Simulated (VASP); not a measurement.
A run of VASP 6.6.1 is set up as follows.

INCAR

```
SYSTEM = Si18AsN23
PREC = Accurate
ENCUT = 520
EDIFF = 1E-6
ISMEAR = -1
SIGMA = 0.01
LREAL = Auto
LASPH = .True.
NELM = 100
ALGO = Fast
ISIF = 2
LWAVE = .False.
LCHARG = .False.
GGA = PE
NBANDS = 123
```

File KPOINTS:

```
Automatic mesh
0
Gamma
  3 3 2
  0 0 0
```

File POSCAR:

```
Si18AsN23
1.0
    7.6044000000      0.0000000000      0.0000000000
   -3.8022000000      6.5856035805      0.0000000000
    0.0000000000      0.0000000000      8.7189000000
Si N As
18 23 1
Direct
    0.7912427018      0.1392844934      0.0833333333
    0.7655741836      0.1723945008      0.4185912517
    0.7655741836      0.1723945008      0.7480754150
    0.5909798088      0.7599871825      0.2549729491
    0.5918258595      0.7622750269      0.5833333333
    0.5909798088      0.7599871825      0.9116937176
    0.8607155066      0.6519582084      0.0833333333
    0.8276054992      0.5931796828      0.4185912517
    0.8276054992      0.5931796828      0.7480754150
    0.2400128175      0.8309926263      0.2549729491
    0.2377249731      0.8295508327      0.5833333333
    0.2400128175      0.8309926263      0.9116937176
    0.3480417916      0.2087572982      0.0833333333
    0.4068203172      0.2344258164      0.4185912517
    0.4068203172      0.2344258164      0.7480754150
    0.1690073737      0.4090201912      0.2549729491
    0.1704491673      0.4081741405      0.5833333333
    0.1690073737      0.4090201912      0.9116937176
    0.0422825926      0.3244341214      0.0833333333
    0.0242118981      0.3435183487      0.4189298251
    0.0242118981      0.3435183487      0.7477368416
    0.7175958539      0.0191185132      0.2588209107
    0.7069239966      0.0255062988      0.5833333333
    0.7175958539      0.0191185132      0.9078457560
    0.6755658786      0.7178484712      0.0833333333
    0.6564816513      0.6806935493      0.4189298251
    0.6564816513      0.6806935493      0.7477368416
    0.9808814868      0.6984773407      0.2588209107
    0.9744937012      0.6814176978      0.5833333333
    0.9808814868      0.6984773407      0.9078457560
    0.2821515288      0.9577174074      0.0833333333
    0.3193064507      0.9757881019      0.4189298251
    0.3193064507      0.9757881019      0.7477368416
    0.3015226593      0.2824041461      0.2588209107
    0.3185823022      0.2930760034      0.5833333333
    0.3015226593      0.2824041461      0.9078457560
    0.6666666667      0.3333333333      0.4236662581
    0.6666666667      0.3333333333      0.7430004085
    0.3333333333      0.6666666667      0.2499440284
    0.3333333333      0.6666666667      0.5833333333
    0.3333333333      0.6666666667      0.9167226382
    0.6666666667      0.3333333333      0.0833333333
```

Potentials or basis: VASP PAW PBE potentials, release 64 (Si, N, As).

Command:

```sh
$ cat potpaw_PBE.64/Si/POTCAR potpaw_PBE.64/N/POTCAR potpaw_PBE.64/As/POTCAR > POTCAR
$ mpirun -np 1 vasp_std > vasp.out
```

Predict the pressure.

14.3 GPa.

Estimate the band gap on the k mesh.

1.98 eV, direct.

Predict the largest force.

0.069 eV/Å.

Forces on the atoms (eV/Å):
```
Si   0.059 -0.036  0.000
Si   0.014 -0.004  0.004
Si   0.014 -0.004 -0.004
Si  -0.001  0.001 -0.008
Si  -0.005 -0.001  0.000
Si  -0.001  0.001  0.008
Si   0.001  0.069  0.000
Si  -0.003  0.014  0.004
Si  -0.003  0.014 -0.004
Si   0.000 -0.002 -0.008
Si   0.003 -0.004  0.000
Si   0.000 -0.002  0.008
Si  -0.061 -0.033  0.000
Si  -0.011 -0.010  0.004
Si  -0.011 -0.010 -0.004
Si   0.002  0.001 -0.008
Si   0.002  0.005  0.000
Si   0.002  0.001  0.008
N    0.005  0.001  0.000
N    0.000 -0.009 -0.001
N    0.000 -0.009  0.001
N    0.005 -0.003  0.000
N   -0.001 -0.001  0.000
N    0.005 -0.003  0.000
N   -0.004  0.004  0.000
N    0.008  0.005 -0.001
N    0.008  0.005  0.001
N    0.000  0.006  0.000
N    0.002  0.000  0.000
N    0.000  0.006  0.000
N   -0.002 -0.005  0.000
N   -0.008  0.004 -0.001
N   -0.008  0.004  0.001
N   -0.005 -0.003  0.000
N   -0.001  0.002  0.000
N   -0.005 -0.003  0.000
N    0.000  0.000  0.001
N    0.000  0.000 -0.001
N    0.000  0.000  0.004
N    0.000  0.000  0.000
N    0.000  0.000 -0.004
As   0.000  0.000  0.000
```

Expect the measured gap to be larger: semilocal functionals such as PBE lack the derivative discontinuity.

Timing: the PBE single point behind this (42 atoms in its input) took 8.5 min of wall time on one MPI rank of Intel Xeon 6975P-C (Granite Rapids). The host was shared, so the time is rough.
